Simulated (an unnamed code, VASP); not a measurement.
# Ba8Sn8F47 (V_F hop (2.7 A)): VASP beside the unnamed code, part 2 of 2

Wanted: the spread between two codes on one cell, functional and k mesh. The unnamed-code run is a path of several images between two structures; VASP solves one of them, and the two are compared there.

VASP 6.6.1 and the unnamed code.

So far: Starting point; the unnamed code: path of images, PBEsol.

## Step 3: VASP: single point, PBEsol

Level of this step: PBEsol; plane waves and PAW (Ba_sv, Sn_d, F) (VASP).

The same cell, functional and mesh now go to VASP, with its own data sets.

Lines of VASP's logs that name or quote its potential files are left out.

INCAR

```
SYSTEM = Ba8Sn8F47
PREC = Accurate
ENCUT = 520
EDIFF = 1E-06
NELM = 120
ISMEAR = 0
SIGMA = 0.01
LREAL = Auto
ALGO = Normal
GGA = PS
NELECT = 520
NBANDS = 304
LORBIT = 11
LWAVE = .FALSE.
LCHARG = .FALSE.
ISIF = 2
ISYM = 0
LASPH = .TRUE.
GGA_COMPAT = .FALSE.
EFERMI = MIDGAP
NCORE = 2
```

POSCAR

```
Ba8Sn8F47
1.0
    7.4210305574      4.2845339569      4.9054412551
   -7.4210305574      4.2845339569      4.9054412551
    0.0000000000     -8.5690680131      4.9054411684
Ba Sn F
8 8 47
Direct
    0.0081831844      0.0077853960      0.9968740970
    0.0063799589      0.0052898138      0.5055664782
    0.0029086819      0.4962031067      0.9982118716
    0.0000145281      0.4987045646      0.4999013756
    0.4963501251      0.0041531220      0.9957363108
    0.4977965660      0.9993769771      0.5000963841
    0.4907392514      0.4936998914      0.9876014446
    0.4938405900      0.4971542807      0.5125110651
    0.2553805328      0.2530776181      0.2522322392
    0.2486251692      0.2479563941      0.7472792328
    0.2520626251      0.7460700236      0.2498309295
    0.2474724032      0.7515452501      0.7499157492
    0.7482115004      0.2528800270      0.2455455646
    0.7513512123      0.2474976071      0.7486690122
    0.7622142294      0.7700415789      0.2393201966
    0.7481737629      0.7500283571      0.7556791296
    0.1325023947      0.0901357723      0.2879136661
    0.2878085956      0.1321781894      0.0859471113
    0.4188525952      0.2155111605      0.3718580652
    0.2204095672      0.3721779761      0.4181678155
    0.3797792561      0.4180534550      0.2205922907
    0.0916113362      0.2874620322      0.1304051640
    0.1301733362      0.0814076025      0.7802507468
    0.2836181091      0.1300162621      0.5816475609
    0.4147486585      0.2147089216      0.8659911866
    0.2149466904      0.3670969870      0.9128997329
    0.3681768384      0.4153409078      0.7157761358
    0.0836254141      0.2818744294      0.6277158126
    0.1303459413      0.5838697442      0.2874161289
    0.2797270321      0.6247210300      0.0820886744
    0.4197531239      0.7055824281      0.3644576494
    0.2219741953      0.8679844715      0.4161996280
    0.3725806873      0.9100452577      0.2134031860
    0.0831321397      0.7830873494      0.1353371001
    0.1275649378      0.5853322214      0.7825418209
    0.2840330202      0.6318149057      0.5855988691
    0.4126394173      0.7174266005      0.8711131963
    0.2127779289      0.8705787508      0.9157515695
    0.3674056153      0.9176158548      0.7168545185
    0.0825677841      0.7856189250      0.6283143543
    0.6311275916      0.0849554705      0.2798695485
    0.7850414904      0.1323709533      0.0819039791
    0.9069931676      0.2213571282      0.3763861079
    0.7047461307      0.3883139342      0.3963138068
    0.8755722423      0.4133096262      0.2124112131
    0.5841810970      0.2862851400      0.1226454439
    0.6317662253      0.0837440916      0.7867722883
    0.7836220964      0.1226320948      0.5851983959
    0.9194550318      0.2177456183      0.8682346540
    0.7174573610      0.3712794306      0.9113701445
    0.8683855885      0.4113226545      0.7078581256
    0.5858818301      0.2805988936      0.6270151054
    0.7662338987      0.6123342494      0.1007886786
    0.9086662873      0.7148673278      0.3627849492
    0.7127682012      0.8626452286      0.4084439908
    0.8781986345      0.9328584282      0.2107516804
    0.5752990634      0.7601890176      0.1447449163
    0.6250489736      0.5831945442      0.7840072421
    0.7830572906      0.6336958251      0.5877656502
    0.9079124875      0.7101441332      0.8798505887
    0.7098442242      0.8607030559      0.9268688427
    0.8710520073      0.9159852544      0.7278282563
    0.5857949064      0.7883347003      0.6343121507
```

KPOINTS

```
Points of the shifted mesh
1
Reciprocal
 0.2500000000  0.2500000000  0.2500000000 1
```

Potentials, in the order of the species: Ba_sv, Sn_d and F (PBE family, release 64).

Run with:

```sh
mpirun -np 8 vasp_std
```

Numbers of over 12 decimals in the logs are rounded to 6 here.

Output:

```text
[banner, memory and clock lines left out]
running    8 mpi-ranks, on    1 nodes
[...]
|                                                                             |
|               ----> ADVICE to this user running VASP <----                  |
|                                                                             |
|     You enforced a specific xc type in the INCAR file but a different       |
|     [... a line on the potential file left out ...]
|     I HOPE YOU KNOW WHAT YOU ARE DOING!                                     |
|                                                                             |

 LDA part: xc-table for (Slater+PW92), standard interpolation
 POSCAR, INCAR and KPOINTS ok, starting setup
[...]
entering main loop
       N       E                     dE             d eps       ncg     rms          rms(c)
DAV:   1     0.945238261618E+04    0.94524E+04   -0.22740E+05   608   0.208E+03
DAV:   2     0.125195354782E+04   -0.82004E+04   -0.79297E+04   688   0.609E+02
DAV:   3    -0.243370600966E+03   -0.14953E+04   -0.14518E+04   656   0.261E+02
DAV:   4    -0.360771222679E+03   -0.11740E+03   -0.11629E+03   784   0.786E+01
DAV:   5    -0.366223054723E+03   -0.54518E+01   -0.54404E+01   944   0.152E+01BRMIX: very serious problems
 the old and the new charge density differ
 old charge density:   521.00000 new  520.00000
    0.348E+01
DAV:   6    -0.338570502727E+03    0.27653E+02   -0.12121E+02   928   0.397E+01    0.163E+01
DAV:   7    -0.338401160717E+03    0.16934E+00   -0.89271E+00   880   0.723E+00    0.848E+00
DAV:   8    -0.338131490926E+03    0.26967E+00   -0.12382E+00   840   0.355E+00    0.192E+00
DAV:   9    -0.338145232137E+03   -0.13741E-01   -0.27133E-01   904   0.178E+00    0.502E-01
[...]
DAV:  16    -0.338159717378E+03   -0.97702E-05   -0.92266E-05   736   0.300E-02    0.147E-02
DAV:  17    -0.338159714935E+03    0.24426E-05   -0.13137E-05   736   0.120E-02    0.843E-03
DAV:  18    -0.338159714670E+03    0.26570E-06   -0.45978E-06   600   0.701E-03
   1 F= -.33815971E+03 E0= -.33815971E+03  d E =0.000000E+00
```

OUTCAR, selected parts (step 3):

```text
  Total       -4.2861437     -2.3219184      0.2996921      0.0429292      0.1626224      0.0808323
  in kB       -7.3380416     -3.9752129      0.5130843      0.0734963      0.2784158      0.1383880
  external PRESSURE =      -3.6000567 kB  Pullay stress =       0.0000000 kB

 POSITION                                       TOTAL-FORCE (eV/Angst)
 -----------------------------------------------------------------------------------
      0.00295     -8.47386      4.96844         0.002291     -0.036012     -0.002865
      0.00809     -4.28223      2.53727         0.001719     -0.002431     -0.057955
     -3.66075     -6.41528      7.34503        -0.027938     -0.009133      0.000102
     -3.70079     -2.14691      4.89867        -0.025796      0.014593      0.003922
      3.65261     -6.38811      7.33972         0.030463     -0.029114      0.003567
     -3.72224      2.12933      9.79749         0.023530      0.011372      0.001701
     -0.02197     -4.24496      9.67373         0.004274     -0.023740      0.033681
     -0.02459     -0.14579      7.37536         0.012395      0.065429      0.011359
      0.01709      0.01711      3.73152        -0.008633      0.000912      0.000543
      0.00496     -4.27587      6.10169         0.005119      0.015149     -0.003653
     -3.66604      2.13572      6.12181         0.005245     -0.001415      0.004638
     -3.74074     -2.14575      8.57929        -0.014287      0.001654     -0.008208
      3.67587      2.18511      6.11530        -0.009605     -0.009932      0.006824
      3.73911     -2.13579      8.57235         0.012959      0.001604     -0.007009
[...]
-----------------------------------------------------------------------------------
    total drift:                               -0.008734      0.011251     -0.003735

  FREE ENERGIE OF THE ION-ELECTRON SYSTEM (eV)
  ---------------------------------------------------
  free  energy   TOTEN  =      -338.1597146697 eV

  energy  without entropy=     -338.1597146697  energy(sigma->0) =     -338.15971467

[... 3 further parts left out ...]
[key lines of the parts left out:]
E-fermi :   1.4461
```

The cell is charged against a uniform background. Harder data sets than Ba_sv exist (the GW ones), and pressures, volumes and forces can shift noticeably with them.

## Step 4: Differences

Known differences besides the potentials themselves: fixed occupations in the unnamed code, narrow Gaussian smearing in VASP; the cutoff is 420 eV in the unnamed code and 520 eV in VASP (PREC = Accurate, projectors in real space); the unnamed code makes its cores anew for this functional, VASP keeps those of its PBE data sets. Total energies have different zeros and are not compared.

Forces on 7 of the 63 atoms, those with the largest forces and the largest differences (eV/Å; atoms numbered as in POSCAR):

| atom | unnamed code x, y, z | VASP x, y, z |
| --- | --- | --- |
| F34 | -0.005, 0.001, -0.001 | -0.091, 0.015, -0.059 |
| F53 | -0.001, -0.003, 0.003 | 0.087, 0.035, -0.084 |
| F54 | 0.001, 0.006, -0.001 | 0.108, -0.037, 0.064 |
| F55 | -0.006, 0.000, 0.003 | -0.073, -0.093, 0.070 |
| F56 | -0.002, 0.007, 0.004 | -0.035, 0.099, 0.091 |
| F57 | 0.002, 0.007, 0.001 | -0.103, 0.004, -0.092 |
| F61 | 0.000, -0.010, 0.008 | -0.033, -0.073, 0.070 |

The forces differ by 50 meV/Å r.m.s., where the r.m.s. force is 0.003 eV/Å in the unnamed code and 0.050 eV/Å in VASP: the atoms lie near their places of rest in the unnamed code, so a percentage would say little (all taken over all components). The cell carries a charge of +1 e against a uniform background, so its pressure also hangs on how the neutralising background is counted, and in a defect's cell a gap may be the spacing between its levels.

## Step 5: Results

| Property | Result |
| --- | --- |
| r.m.s. force difference (single point, PBEsol) | 50 meV/Å |

In words: The r.m.s. force difference is 50 meV/Å (single point, PBEsol), beyond the 12 meV/Å picked in this series as the mark of a large difference. What causes the difference of the single point, PBEsol pair stays open here. Such differences can come from data sets, numerical settings and the points named under the comparisons, not from the functional's error against experiment.

[Lines on the potential files, build, host, timing and source positions are cut from VASP's logs without a mark.]

[Logs are printed without paths, hosts, clocks, repeated set-up lines and the standing remarks that a program may print on its own settings, such as how far it seeks lower states.]

[Hosts, paths, dates, database ids (printed as entryN), source tags and the programs' standing remarks are cut or masked in the printed files.]

[VASP runs that did not converge can be left out without a line of their own.]
